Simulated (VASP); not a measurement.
# NaMnCl3 (R-3) in VASP: single point with r2SCAN

Aim: the single point of NaMnCl3 with r2SCAN.

Program: VASP 6.6.1. These are calculated values, not measurements. Logs are shortened: lines on timing, memory, paths and dates and some standing lists are left out, and cuts for length are marked.

### 1 The cell of the first run

It takes space group R-3 (No. 148, trigonal). Conventional cell: a = 6.591 Å, b = 6.591 Å, c = 18.627 Å, α = 90.00°, β = 90.00°, γ = 120.00°. Na (site symmetry 3) has 6 Cl at 2.72 to 2.90 Å and 1 Mn at 3.65 Å within 3.7 Å. Within 3.3 Å of Mn (site symmetry 3) lie 6 Cl at 2.52 to 2.59 Å. Cl (site symmetry 1) has 2 Mn at 2.52 to 2.59 Å and 2 Na at 2.72 to 2.90 Å and 1 Cl at 3.39 Å within 3.4 Å.

### 2 Single point, r2SCAN

File POSCAR:

```
NaMnCl3
1.0
    3.2955000000      1.9026578100      6.2090000000
   -3.2955000000      1.9026578100      6.2090000000
    0.0000000000     -3.8053156200      6.2090000000
Na Mn Cl
2 2 6
Direct
    0.1449000000      0.1449000000      0.1449000000
    0.8551000000      0.8551000000      0.8551000000
    0.3407000000      0.3407000000      0.3407000000
    0.6593000000      0.6593000000      0.6593000000
    0.4490000000      0.7169000000      0.0672000000
    0.0672000000      0.4490000000      0.7169000000
    0.7169000000      0.0672000000      0.4490000000
    0.5510000000      0.2831000000      0.9328000000
    0.9328000000      0.5510000000      0.2831000000
    0.2831000000      0.9328000000      0.5510000000
```

File INCAR.step1:

```
SYSTEM = NaMnCl3
PREC = Accurate
ENCUT = 520
ISMEAR = -1
SIGMA = 0.05
LREAL = .FALSE.
LASPH = .TRUE.
NELM = 100
NBANDS = 52
GGA = PE
ALGO = Normal
EDIFF = 1E-4
LWAVE = .TRUE.
LCHARG = .FALSE.
```

File INCAR.step2:

```
SYSTEM = NaMnCl3
PREC = Accurate
ENCUT = 520
EDIFF = 1E-6
ISMEAR = -1
SIGMA = 0.05
LREAL = .FALSE.
LASPH = .TRUE.
NELM = 100
ALGO = Normal
ISIF = 2
LWAVE = .FALSE.
LCHARG = .FALSE.
METAGGA = R2SCAN
LMIXTAU = .TRUE.
NBANDS = 52
ISTART = 1
```

File KPOINTS:

```
regular mesh
0
G
  4 4 4
  0 0 0
```

Potentials or basis: VASP PAW PBE potentials, release 64 (Na_pv, Mn_pv, Cl).

Started as:

```console
> cat potpaw_PBE.64/Na_pv/POTCAR potpaw_PBE.64/Mn_pv/POTCAR potpaw_PBE.64/Cl/POTCAR > POTCAR
> cp INCAR.step1 INCAR
> mpirun -np 1 vasp_std > vasp.out
> cp INCAR.step2 INCAR
> mpirun -np 1 vasp_std > vasp.out
```

OUTCAR:

```text
SYSTEM = NaMnCl3
   PREC = Accurate
   ENCUT = 520
   EDIFF = 1E-6
   ISMEAR = -1
   LREAL = .FALSE.
   LASPH = .TRUE.
   NELM = 100
   ISIF = 2
   METAGGA = R2SCAN
   ISTART = 1

 ion  position               nearest neighbor table
   1  0.145  0.145  0.145-   7 2.72   6 2.72   5 2.72
   2  0.855  0.855  0.855-  10 2.72   9 2.72   8 2.72
   3  0.341  0.341  0.341-   5 2.52   6 2.52   7 2.52   8 2.59  10 2.59   9 2.59
   4  0.659  0.659  0.659-   8 2.52   9 2.52  10 2.52   5 2.59   7 2.59   6 2.59
   5  0.449  0.717  0.067-   3 2.52   4 2.59   1 2.72
   6  0.067  0.449  0.717-   3 2.52   4 2.59   1 2.72
   7  0.717  0.067  0.449-   3 2.52   4 2.59   1 2.72
   8  0.551  0.283  0.933-   4 2.52   3 2.59   2 2.72
   9  0.933  0.551  0.283-   4 2.52   3 2.59   2 2.72
  10  0.283  0.933  0.551-   4 2.52   3 2.59   2 2.72

  LATTYP: Found a trigonal (rhomboedric) cell.
 ALAT       =     7.2823147413
 COS(alpha) =     0.5904247202

  Lattice vectors:

 A1 = (   3.2955000000,   1.9026578100,   6.2090000000)
 A2 = (  -3.2955000000,   1.9026578100,   6.2090000000)
 A3 = (   0.0000000000,  -3.8053156200,   6.2090000000)

Analysis of symmetry for initial positions (statically):
=====================================================================
 Subroutine PRICEL returns:
 Original cell was already a primitive cell.

 Routine SETGRP: Setting up the symmetry group for a
 trigonal (rhombohedral) supercell.

 Subroutine GETGRP returns: Found  6 space group operations
 (whereof  6 operations were pure point group operations)
 out of a pool of 12 trial point group operations.

The static configuration has the point symmetry S_6 .

Analysis of symmetry for dynamics (positions and initial velocities):
=====================================================================
 Subroutine PRICEL returns:
 Original cell was already a primitive cell.

 Routine SETGRP: Setting up the symmetry group for a
 trigonal (rhombohedral) supercell.

 Subroutine GETGRP returns: Found  6 space group operations
 (whereof  6 operations were pure point group operations)
 out of a pool of 12 trial point group operations.

The dynamic configuration has the point symmetry S_6 .

 Subroutine INISYM returns: Found  6 space group operations
 (whereof  6 operations are pure point group operations),
 and found     1 'primitive' translations

----------------------------------------------------------------------------------------

                                     Primitive cell

  volume of cell :     233.5904

  direct lattice vectors                    reciprocal lattice vectors
     3.295500000  1.902657810  6.209000000     0.151722045  0.087596764  0.053685510
    -3.295500000  1.902657810  6.209000000    -0.151722045  0.087596764  0.053685510
     0.000000000 -3.805315620  6.209000000     0.000000000 -0.175193527  0.053685510

  length of vectors
     7.282314741  7.282314741  7.282314740     0.183234566  0.183234566  0.183234566

  position of ions in fractional coordinates (direct lattice)
     0.144900000  0.144900000  0.144900000
     0.855100000  0.855100000  0.855100000
     0.340700000  0.340700000  0.340700000
     0.659300000  0.659300000  0.659300000
     0.449000000  0.716900000  0.067200000
     0.067200000  0.449000000  0.716900000
     0.716900000  0.067200000  0.449000000
     0.551000000  0.283100000  0.932800000
     0.932800000  0.551000000  0.283100000
     0.283100000  0.932800000  0.551000000

  ion indices of the primitive-cell ions
   primitive index   ion index
                 1           1
                 2           2
                 3           3
                 4           4
                 5           5
                 6           6
                 7           7
                 8           8
                 9           9
                10          10

----------------------------------------------------------------------------------------

 KPOINTS: regular mesh

Automatic generation of k-mesh.
 Grid dimensions read from file:
 generate k-points for:    4    4    4

 Generating k-lattice:

  Cartesian coordinates                     Fractional coordinates (reciprocal lattice)
     0.037930511  0.021899191  0.013421378     0.250000000  0.000000000  0.000000000
    -0.037930511  0.021899191  0.013421378     0.000000000  0.250000000  0.000000000
     0.000000000 -0.043798382  0.013421378     0.000000000  0.000000000  0.250000000

  Length of vectors
     0.045808641  0.045808641  0.045808641

  Shift w.r.t. Gamma in fractional coordinates (k-lattice)
     0.000000000  0.000000000  0.000000000

 Subroutine IBZKPT returns following result:
 ===========================================

 Found     14 irreducible k-points:

 Following reciprocal coordinates:
            Coordinates               Weight
  0.000000  0.000000  0.000000      1.000000
  0.250000 -0.000000  0.000000      6.000000
  0.500000 -0.000000  0.000000      3.000000
  0.250000  0.250000  0.000000      6.000000
  0.500000  0.250000  0.000000      6.000000
  0.500000 -0.000000 -0.250000      6.000000
 -0.250000  0.250000  0.000000      6.000000
  0.500000  0.500000  0.000000      3.000000
  0.250000  0.250000  0.250000      2.000000
  0.500000  0.250000  0.250000      6.000000
 -0.250000  0.250000  0.250000      6.000000
  0.500000  0.500000  0.250000      6.000000
 -0.250000  0.500000  0.250000      6.000000
  0.500000  0.500000  0.500000      1.000000
   k-points           NKPTS =     14   k-points in BZ     NKDIM =     14   number of bands    NBANDS=     52
   number of dos      NEDOS =    301   number of ions     NIONS =     10
   total plane-waves  NPLWV = 157464
   dimension x,y,z NGX =    54 NGY =   54 NGZ =   54
   dimension x,y,z NGXF=   108 NGYF=  108 NGZF=  108
   ions per type =               2   2   6
   NGX,Y,Z   is equivalent  to a cutoff of  12.33, 12.33, 12.33 a.u.
   NGXF,Y,Z  is equivalent  to a cutoff of  24.66, 24.66, 24.66 a.u.
 SYSTEM =  NaMnCl3
   PREC   = accura    normal or accurate (medium, high low for compatibility)
   ISTART =      1    job   : 0-new  1-cont  2-samecut
   ICHARG =      0    charge: 1-file 2-atom 10-const
   ISPIN  =      1    spin polarized calculation?
   LNONCOLLINEAR =      F non collinear calculations
   LSORBIT =      F    spin-orbit coupling
   LASPH  =      T    aspherical Exc in radial PAW
   ENCUT  =  520.0 eV  38.22 Ry    6.18 a.u.  13.54 13.54 13.54*2*pi/ulx,y,z
   NELM   =    100;   NELMIN=  2; NELMDL=  0     # of ELM steps
   EDIFF  = 0.1E-05   stopping-criterion for ELM
   LREAL  =      F    real-space projection
   EDIFFG = 0.1E-04   stopping-criterion for IOM
   NSW    =      0    number of steps for IOM
   IBRION =     -1    ionic relax: 0-MD 1-quasi-New 2-CG
   NFREE  =      0    steps in history (QN), initial steepest desc. (CG)
   ISIF   =      2    stress and relaxation
   ISYM   =      2    0-nonsym 1-usesym 2-fastsym
   POTIM  = 0.5000    time-step for ionic-motion
   TEBEG  =    0.0;   TEEND  =   0.0 temperature during run
   PSTRESS=    0.0 pullay stress
   NELECT =      82.0000    total number of electrons
   NUPDOWN=      -1.0000    fix difference up-down
   EMIN   =  10.00;   EMAX   =-10.00  energy-range for DOS
   EFERMI =   0.00;   METHOD = LEGACY
   ISMEAR =    -1;   SIGMA  =   0.05  broadening in eV -4-tet -1-fermi 0-gaus
   EFERMI_NEDOS =   21; number of points for ismear=-14 and -15
   IALGO  =     38    algorithm
   IMIX   =      4    mixing-type and parameters
     AMIX     =   0.40;   BMIX     =  1.00
     AMIX_MAG =   1.60;   BMIX_MAG =  1.00
  volume/ion in A,a.u.               =      23.36       157.63
  Fermi-wavevector in a.u.,A,eV,Ry     =   1.154856  2.182361 18.145984  1.333692
  Thomas-Fermi vector in A             =   2.291489
   LORBIT       =      0    0 simple, 1 ext, 2 COOP (PROOUT), +10 PAW based schemes
   METAGGA = R2SCAN    functional components
   LHFCALC =     F    Hartree Fock is set to
   AEXX    =    0.0000 exact exchange contribution
   IVDW    =     0    specifies the selected vdW correction
   LEPSILON=     F    determine dielectric tensor
   LRPA    =     F    only Hartree local field effects (RPA)
 non-spin polarized calculation
  energy-cutoff  :      520.00
  volume of cell :      233.59
 maximum number of plane-waves:      6323
   NGX = 27   NGY = 27   NGZ = 27

 number of electron      82.0000003 magnetization

 Free energy of the ion-electron system (eV)
  ---------------------------------------------------
  ext. energy  EPLUGINS =         0.00000000
  ---------------------------------------------------
  free energy    TOTEN  =       -83.02848981 eV

  energy without entropy =      -82.81962405  energy(sigma->0) =      -82.92405693

 E-fermi :   1.9671     XC(G=0):  -8.9887

 val. band max:        1.9606120003   @ k =   0.5000   0.2500   0.0000
 cond. band min:       1.9716830805   @ k =   0.5000  -0.0000   0.0000
 fundamental gap:      0.0110710801
 Fermi energy:         1.9670694564

 k-point     1 :       0.0000    0.0000    0.0000
  band No.  band energies     occupation
      1     -47.1774      2.00000
      2     -47.1768      2.00000
      3     -47.1753      2.00000
      4     -47.1753      2.00000
      5     -47.1731      2.00000
      6     -47.1731      2.00000
[... 44 lines left out ...]
     51       8.9311      0.00000
     52       9.1419      0.00000

 k-point     2 :       0.2500   -0.0000    0.0000
  band No.  band energies     occupation
      1     -47.1774      2.00000
      2     -47.1769      2.00000
      3     -47.1754      2.00000
      4     -47.1751      2.00000
      5     -47.1733      2.00000
      6     -47.1730      2.00000
[... 44 lines left out ...]
     51       8.6127      0.00000
     52       8.8314      0.00000

 k-point     3 :       0.5000   -0.0000    0.0000
  band No.  band energies     occupation
      1     -47.1773      2.00000
      2     -47.1770      2.00000
      3     -47.1754      2.00000
      4     -47.1747      2.00000
      5     -47.1737      2.00000
      6     -47.1729      2.00000
[... 44 lines left out ...]
     51       8.8272      0.00000
     52       9.1522      0.00000
[... 496 lines left out ...]
 k-point    13 :      -0.2500    0.5000    0.2500
  band No.  band energies     occupation
      1     -47.1773      2.00000
      2     -47.1770      2.00000
      3     -47.1755      2.00000
      4     -47.1746      2.00000
      5     -47.1738      2.00000
      6     -47.1729      2.00000
[... 44 lines left out ...]
     51       8.4753      0.00000
     52       8.8170      0.00000

 k-point    14 :       0.5000    0.5000    0.5000
  band No.  band energies     occupation
      1     -47.1774      2.00000
      2     -47.1768      2.00000
      3     -47.1753      2.00000
      4     -47.1753      2.00000
      5     -47.1731      2.00000
      6     -47.1731      2.00000
[... 44 lines left out ...]
     51       9.5869      0.00000
     52       9.6108      0.00000

------------------------ aborting loop because EDIFF is reached ----------------------------------------

  FORCE on cell =-STRESS in cart. coord.  units (eV):
  Direction    XX          YY          ZZ          XY          YZ          ZX
  --------------------------------------------------------------------------------------
  -------------------------------------------------------------------------------------
  Total       -9.2354227     -9.2354227     -9.2265724      0.0008338      0.0000000     -0.0000000
  in kB      -63.3450154    -63.3450152    -63.2843119      0.0057188      0.0000000     -0.0000000
  external PRESSURE =     -63.3247808 kB  Pullay stress =       0.0000000 kB

 VOLUME and BASIS-vectors are now :
 -----------------------------------------------------------------------------
  energy-cutoff  :      520.00
  volume of cell :      233.59
      direct lattice vectors                 reciprocal lattice vectors
     3.295500000  1.902657810  6.209000000     0.151722045  0.087596764  0.053685510
    -3.295500000  1.902657810  6.209000000    -0.151722045  0.087596764  0.053685510
     0.000000000 -3.805315620  6.209000000     0.000000000 -0.175193527  0.053685510

 POSITION                                       TOTAL-FORCE (eV/Angst)
 -----------------------------------------------------------------------------------
      0.00000      0.00000      2.69905         0.000000      0.000000      0.087564
      0.00000      0.00000     15.92795         0.000000      0.000000     -0.087564
      0.00000      0.00000      6.34622         0.000000     -0.000000     -0.414708
      0.00000      0.00000     12.28078         0.000000      0.000000      0.414708
     -0.88286      1.96259      7.65632         0.515587     -0.093162     -0.922052
     -1.25822     -1.74588      7.65632        -0.177113      0.493093     -0.922052
      2.14109     -0.21671      7.65632        -0.338475     -0.399930     -0.922052
      0.88286     -1.96259     10.97068        -0.515587      0.093162      0.922052
      1.25822      1.74588     10.97068         0.177113     -0.493093      0.922052
     -2.14109      0.21671     10.97068         0.338475      0.399930      0.922052
 -----------------------------------------------------------------------------------
    total drift:                                0.000000     -0.000000      0.000000

  FREE ENERGIE OF THE ION-ELECTRON SYSTEM (eV)
  ---------------------------------------------------
  free  energy   TOTEN  =       -83.0284898107 eV

  energy  without entropy=      -82.8196240484  energy(sigma->0) =      -82.92405693
```

Wall time 9.8 min (1 thread of Intel Xeon Platinum 8488C (Sapphire Rapids), shared host); peak memory 0.49 GiB.

Results:

```yaml
Free_energy: -83.0285 eV
Pressure: -6.3 GPa
Largest_force: 1.061 eV/Å
Band_gap_on_the_k_mesh: zero (bands 41 and 42 overlap by 0.05 eV)
```

Forces on the atoms (eV/Å):
```
Na   0.000  0.000  0.088
Na   0.000  0.000 -0.088
Mn   0.000  0.000 -0.415
Mn   0.000  0.000  0.415
Cl   0.516 -0.093 -0.922
Cl  -0.177  0.493 -0.922
Cl  -0.338 -0.400 -0.922
Cl  -0.516  0.093  0.922
Cl   0.177 -0.493  0.922
Cl   0.338  0.400  0.922
```

Caveat: the cell stands under tension; the PAW data sets were made with another functional, which shifts forces and pressure a little; the run has no spin polarisation; semilocal functionals often make such compounds metallic where correlation or magnetic order opens a gap, which also shifts bond lengths.
